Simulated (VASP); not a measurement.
# ZrBeB (P-6m2) in VASP: single point with PBEsol

Aim: the single point of ZrBeB with PBEsol.

All numbers are computed with VASP 6.6.1; they aren't measurements. Logs are shortened: lines on timing, memory, paths and dates and some standing lists are left out, and cuts for length are marked.

## (1) The cell of the first run

It takes space group P-6m2 (No. 187, hexagonal). The conventional cell has a = 3.356 Å, b = 3.356 Å, c = 3.658 Å, α = 90.00°, β = 90.00°, γ = 120.00°. Within 3.5 Å of Zr (site symmetry -6m2) lie 6 Be at 2.66 Å and 6 B at 2.66 Å and 6 Zr at 3.36 Å. Be (site symmetry -6m2) has 3 B at 1.94 Å and 6 Zr at 2.66 Å within 2.7 Å. B (site symmetry -6m2) has 3 Be at 1.94 Å and 6 Zr at 2.66 Å within 2.7 Å.

## (2) Single point, PBEsol (uniaxial strain along c: +6.0 %, then relaxed in part)

Input file INCAR:

```
SYSTEM = ZrBeB
ALGO = Normal
EDIFF = 1E-7
ENCUT = 520
GGA = PS
ISIF = 2
ISMEAR = 0
LASPH = .True.
LCHARG = .False.
LREAL = .False.
LWAVE = .False.
NBANDS = 16
NELM = 100
PREC = Accurate
SIGMA = 0.1
```

Input file KPOINTS:

```
k-points
0
Gamma
  15 15 12
  0 0 0
```

Input file POSCAR:

```
ZrBeB
1.0
    3.3561468363      0.0000000000      0.0000000000
   -1.6780734181      2.9065084190      0.0000000000
    0.0000000000      0.0000000000      3.6580050468
Zr Be B
1 1 1
Direct
    0.0000000090     -0.0000000090      0.0000000000
    0.3333333303      0.6666666697      0.5000000000
    0.6666666607      0.3333333393      0.5000000000
```

Potentials or basis: VASP PAW PBE potentials, release 64 (Zr_sv, Be, B).

Launch:

```sh
> cat potpaw_PBE.64/Zr_sv/POTCAR potpaw_PBE.64/Be/POTCAR potpaw_PBE.64/B/POTCAR > POTCAR
> mpirun -np 1 vasp_std > vasp.out
```

OUTCAR:

```text
SYSTEM = ZrBeB
   EDIFF = 1E-7
   ENCUT = 520
   GGA = PS
   ISIF = 2
   ISMEAR = 0
   LASPH = .True.
   LREAL = .False.
   NELM = 100
   PREC = Accurate

 ion  position               nearest neighbor table
   1  0.000  1.000  0.000-   2 2.66   2 2.66   3 2.66   3 2.66   3 2.66   3 2.66   2 2.66   2 2.66
                             2 2.66   2 2.66   3 2.66   3 2.66
   2  0.333  0.667  0.500-   3 1.94   3 1.94   3 1.94   1 2.66   1 2.66   1 2.66   1 2.66   1 2.66
                             1 2.66
   3  0.667  0.333  0.500-   2 1.94   2 1.94   2 1.94   1 2.66   1 2.66   1 2.66   1 2.66   1 2.66
                             1 2.66

  LATTYP: Found a hexagonal cell.
 ALAT       =     3.3561468363
 C/A-ratio  =     1.0899418962

  Lattice vectors:

 A1 = (   3.3561468363,   0.0000000000,   0.0000000000)
 A2 = (  -1.6780734181,   2.9065084190,   0.0000000000)
 A3 = (   0.0000000000,   0.0000000000,   3.6580050468)

Analysis of symmetry for initial positions (statically):
=====================================================================
 Subroutine PRICEL returns:
 Original cell was already a primitive cell.

 Routine SETGRP: Setting up the symmetry group for a
 hexagonal supercell.

 Subroutine GETGRP returns: Found 12 space group operations
 (whereof 12 operations were pure point group operations)
 out of a pool of 24 trial point group operations.

The static configuration has the point symmetry D_3h.

Analysis of symmetry for dynamics (positions and initial velocities):
=====================================================================
 Subroutine PRICEL returns:
 Original cell was already a primitive cell.

 Routine SETGRP: Setting up the symmetry group for a
 hexagonal supercell.

 Subroutine GETGRP returns: Found 12 space group operations
 (whereof 12 operations were pure point group operations)
 out of a pool of 24 trial point group operations.

The dynamic configuration has the point symmetry D_3h.

 Subroutine INISYM returns: Found 12 space group operations
 (whereof 12 operations are pure point group operations),
 and found     1 'primitive' translations

----------------------------------------------------------------------------------------

                                     Primitive cell

  volume of cell :      35.6826

  direct lattice vectors                    reciprocal lattice vectors
     3.356146836  0.000000000  0.000000000     0.297960742  0.172027714  0.000000000
    -1.678073418  2.906508419  0.000000000     0.000000000  0.344055429  0.000000000
     0.000000000  0.000000000  3.658005047     0.000000000  0.000000000  0.273373051

  length of vectors
     3.356146836  3.356146836  3.658005047     0.344055429  0.344055429  0.273373051

  position of ions in fractional coordinates (direct lattice)
     0.000000009  0.999999991  0.000000000
     0.333333330  0.666666670  0.500000000
     0.666666661  0.333333339  0.500000000

  ion indices of the primitive-cell ions
   primitive index   ion index
                 1           1
                 2           2
                 3           3

----------------------------------------------------------------------------------------

 KPOINTS: k-points

Automatic generation of k-mesh.
 Grid dimensions read from file:
 generate k-points for:   15   15   12

 Generating k-lattice:

  Cartesian coordinates                     Fractional coordinates (reciprocal lattice)
     0.019864049  0.011468514  0.000000000     0.066666667 -0.000000000  0.000000000
     0.000000000  0.022937029  0.000000000     0.000000000  0.066666667  0.000000000
     0.000000000  0.000000000  0.022781088     0.000000000  0.000000000  0.083333333

  Length of vectors
     0.022937029  0.022937029  0.022781088

  Shift w.r.t. Gamma in fractional coordinates (k-lattice)
     0.000000000  0.000000000  0.000000000

 Subroutine IBZKPT returns following result:
 ===========================================

 Found    189 irreducible k-points:

 Following reciprocal coordinates:
            Coordinates               Weight
  0.000000  0.000000  0.000000      1.000000
  0.066667  0.000000  0.000000      6.000000
  0.133333  0.000000  0.000000      6.000000
  0.200000  0.000000  0.000000      6.000000
  0.266667  0.000000  0.000000      6.000000
  0.333333 -0.000000  0.000000      6.000000
[... 16 lines left out ...]
  0.333333  0.200000  0.000000     12.000000
  0.400000  0.200000  0.000000      6.000000
 [... further k-points ...]
   k-points           NKPTS =    189   k-points in BZ     NKDIM =    189   number of bands    NBANDS=     16
   number of dos      NEDOS =    301   number of ions     NIONS =      3
   total plane-waves  NPLWV =  21952
   dimension x,y,z NGX =    28 NGY =   28 NGZ =   28
   dimension x,y,z NGXF=    56 NGYF=   56 NGZF=   56
   ions per type =               1   1   1
   NGX,Y,Z   is equivalent  to a cutoff of  13.87, 13.87, 12.73 a.u.
   NGXF,Y,Z  is equivalent  to a cutoff of  27.74, 27.74, 25.45 a.u.
 SYSTEM =  ZrBeB
   PREC   = accura    normal or accurate (medium, high low for compatibility)
   ISTART =      0    job   : 0-new  1-cont  2-samecut
   ICHARG =      2    charge: 1-file 2-atom 10-const
   ISPIN  =      1    spin polarized calculation?
   LNONCOLLINEAR =      F non collinear calculations
   LSORBIT =      F    spin-orbit coupling
   LASPH  =      T    aspherical Exc in radial PAW
   ENCUT  =  520.0 eV  38.22 Ry    6.18 a.u.   6.24  6.24  6.80*2*pi/ulx,y,z
   NELM   =    100;   NELMIN=  2; NELMDL= -5     # of ELM steps
   EDIFF  = 0.1E-06   stopping-criterion for ELM
   LREAL  =      F    real-space projection
   EDIFFG = 0.1E-05   stopping-criterion for IOM
   NSW    =      0    number of steps for IOM
   IBRION =     -1    ionic relax: 0-MD 1-quasi-New 2-CG
   NFREE  =      0    steps in history (QN), initial steepest desc. (CG)
   ISIF   =      2    stress and relaxation
   ISYM   =      2    0-nonsym 1-usesym 2-fastsym
   POTIM  = 0.5000    time-step for ionic-motion
   TEBEG  =    0.0;   TEEND  =   0.0 temperature during run
   PSTRESS=    0.0 pullay stress
   NELECT =      17.0000    total number of electrons
   NUPDOWN=      -1.0000    fix difference up-down
   EMIN   =  10.00;   EMAX   =-10.00  energy-range for DOS
   EFERMI =   0.00;   METHOD = LEGACY
   ISMEAR =     0;   SIGMA  =   0.10  broadening in eV -4-tet -1-fermi 0-gaus
   EFERMI_NEDOS =   21; number of points for ismear=-14 and -15
   IALGO  =     38    algorithm
   IMIX   =      4    mixing-type and parameters
     AMIX     =   0.40;   BMIX     =  1.00
     AMIX_MAG =   1.60;   BMIX_MAG =  1.00
  volume/ion in A,a.u.               =      11.89        80.27
  Fermi-wavevector in a.u.,A,eV,Ry     =   1.278612  2.416227 22.243475  1.634849
  Thomas-Fermi vector in A             =   2.411145
   LORBIT       =      0    0 simple, 1 ext, 2 COOP (PROOUT), +10 PAW based schemes
   GGA     = PS    functional components
   LHFCALC =     F    Hartree Fock is set to
   AEXX    =    0.0000 exact exchange contribution
   IVDW    =     0    specifies the selected vdW correction
   LEPSILON=     F    determine dielectric tensor
   LRPA    =     F    only Hartree local field effects (RPA)
 non-spin polarized calculation
 Gauss-broadening in eV      SIGMA  =   0.10
  energy-cutoff  :      520.00
  volume of cell :       35.68
 maximum number of plane-waves:       977
 NGX is ok and might be reduce to    28
   NGX = 13   NGY = 13   NGZ = 13

 number of electron      17.0000000 magnetization

 Free energy of the ion-electron system (eV)
  ---------------------------------------------------
  ext. energy  EPLUGINS =         0.00000000
  ---------------------------------------------------
  free energy    TOTEN  =       -21.85637799 eV

  energy without entropy =      -21.84915853  energy(sigma->0) =      -21.85276826

 E-fermi :   7.6649     XC(G=0): -11.6026

 val. band max:        7.6535173643   @ k =   0.1333   0.1333   0.0000
 cond. band min:       7.6704996249   @ k =   0.2667   0.0000   0.3333
 fundamental gap:      0.0169822607
 Fermi energy:         7.6649027798

 k-point     1 :       0.0000    0.0000    0.0000
  band No.  band energies     occupation
      1     -40.1605      2.00000
      2     -18.2416      2.00000
      3     -17.9699      2.00000
      4     -17.9699      2.00000
      5      -1.4659      2.00000
      6       6.6238      2.00000
[... 8 lines left out ...]
     15      15.3004      0.00000
     16      15.3004      0.00000

 k-point     2 :       0.0667    0.0000    0.0000
  band No.  band energies     occupation
      1     -40.1581      2.00000
      2     -18.2378      2.00000
      3     -17.9938      2.00000
      4     -17.9753      2.00000
      5      -1.3906      2.00000
      6       6.6898      2.00000
[... 8 lines left out ...]
     15      15.6767      0.00000
     16      15.7075      0.00000

 k-point     3 :       0.1333    0.0000    0.0000
  band No.  band energies     occupation
      1     -40.1513      2.00000
      2     -18.2270      2.00000
      3     -18.0609      2.00000
      4     -17.9906      2.00000
      5      -1.1699      2.00000
      6       6.5131      2.00000
[... 8 lines left out ...]
     15      16.4527      0.00000
     16      16.6550      0.00000

 k-point     4 :       0.2000    0.0000    0.0000
  band No.  band energies     occupation
      1     -40.1412      2.00000
      2     -18.2111      2.00000
      3     -18.1583      2.00000
      4     -18.0131      2.00000
      5      -0.8194      2.00000
      6       5.8378      2.00000
[... 8 lines left out ...]
     15      16.5538      0.00000
     16      17.4232      0.00000
[... 324 lines left out ...]
 k-point    22 :       0.2667    0.2000    0.0000
  band No.  band energies     occupation
      1     -40.1075      2.00000
      2     -18.3962      2.00000
      3     -18.1654      2.00000
      4     -18.1579      2.00000
      5       0.8520      2.00000
      6       4.0686      2.00000
[... 8 lines left out ...]
     15      16.8919      0.00000
     16      19.0307      0.00000

 k-point    23 :       0.3333    0.2000    0.0000
  band No.  band energies     occupation
      1     -40.1019      2.00000
      2     -18.4264      2.00000
      3     -18.1989      2.00000
      4     -18.1491      2.00000
      5       1.3722      2.00000
      6       3.5606      2.00000
[... 8 lines left out ...]
     15      17.7102      0.00000
     16      18.7619      0.00000

 k-point    24 :       0.4000    0.2000    0.0000
  band No.  band energies     occupation
      1     -40.0999      2.00000
      2     -18.4365      2.00000
      3     -18.2112      2.00000
      4     -18.1459      2.00000
      5       1.6358      2.00000
      6       3.2958      2.00000
[... 8 lines left out ...]
     15      18.1516      0.00000
     16      18.5685      0.00000

 [... further k-points ...]

------------------------ aborting loop because EDIFF is reached ----------------------------------------

  FORCE on cell =-STRESS in cart. coord.  units (eV):
  Direction    XX          YY          ZZ          XY          YZ          ZX
  --------------------------------------------------------------------------------------
  -------------------------------------------------------------------------------------
  Total        0.0570878      0.0570878     -3.4331312      0.0000000     -0.0000000      0.0000000
  in kB        2.5632873      2.5632873   -154.1502182      0.0000000     -0.0000000      0.0000000
  external PRESSURE =     -49.6745479 kB  Pullay stress =       0.0000000 kB

 VOLUME and BASIS-vectors are now :
 -----------------------------------------------------------------------------
  energy-cutoff  :      520.00
  volume of cell :       35.68
      direct lattice vectors                 reciprocal lattice vectors
     3.356146836  0.000000000  0.000000000     0.297960742  0.172027714  0.000000000
    -1.678073418  2.906508419  0.000000000     0.000000000  0.344055429  0.000000000
     0.000000000  0.000000000  3.658005047     0.000000000  0.000000000  0.273373051

 POSITION                                       TOTAL-FORCE (eV/Angst)
 -----------------------------------------------------------------------------------
     -1.67807      2.90651      0.00000        -0.000000      0.000000      0.000000
     -0.00000      1.93767      1.82900         0.000000     -0.000000      0.000000
      1.67807      0.96884      1.82900         0.000000     -0.000000      0.000000
 -----------------------------------------------------------------------------------
    total drift:                               -0.000077      0.000045      0.000000

  FREE ENERGIE OF THE ION-ELECTRON SYSTEM (eV)
  ---------------------------------------------------
  free  energy   TOTEN  =       -21.8563779873 eV

  energy  without entropy=      -21.8491585252  energy(sigma->0) =      -21.85276826
```

Run time: 91 s. Hardware: 1 thread of Intel Xeon Platinum 8259CL at 2.50GHz (Skylake/Cascade Lake), shared host; peak memory 0.25 GiB.

What came out:

| Quantity | Value |
| --- | --- |
| Free energy | -21.8564 eV |
| Pressure | -5.0 GPa |
| Band gap on the k mesh | zero (an odd number of electrons rules out a gap without spin polarisation) |

Caveat: the cell differs from its parent crystal (uniaxial strain along c: +6.0 %, then relaxed in part); the stress differs along the axes, from -15 to 0 GPa; the PAW data sets were made with another functional, which shifts forces and pressure a little.
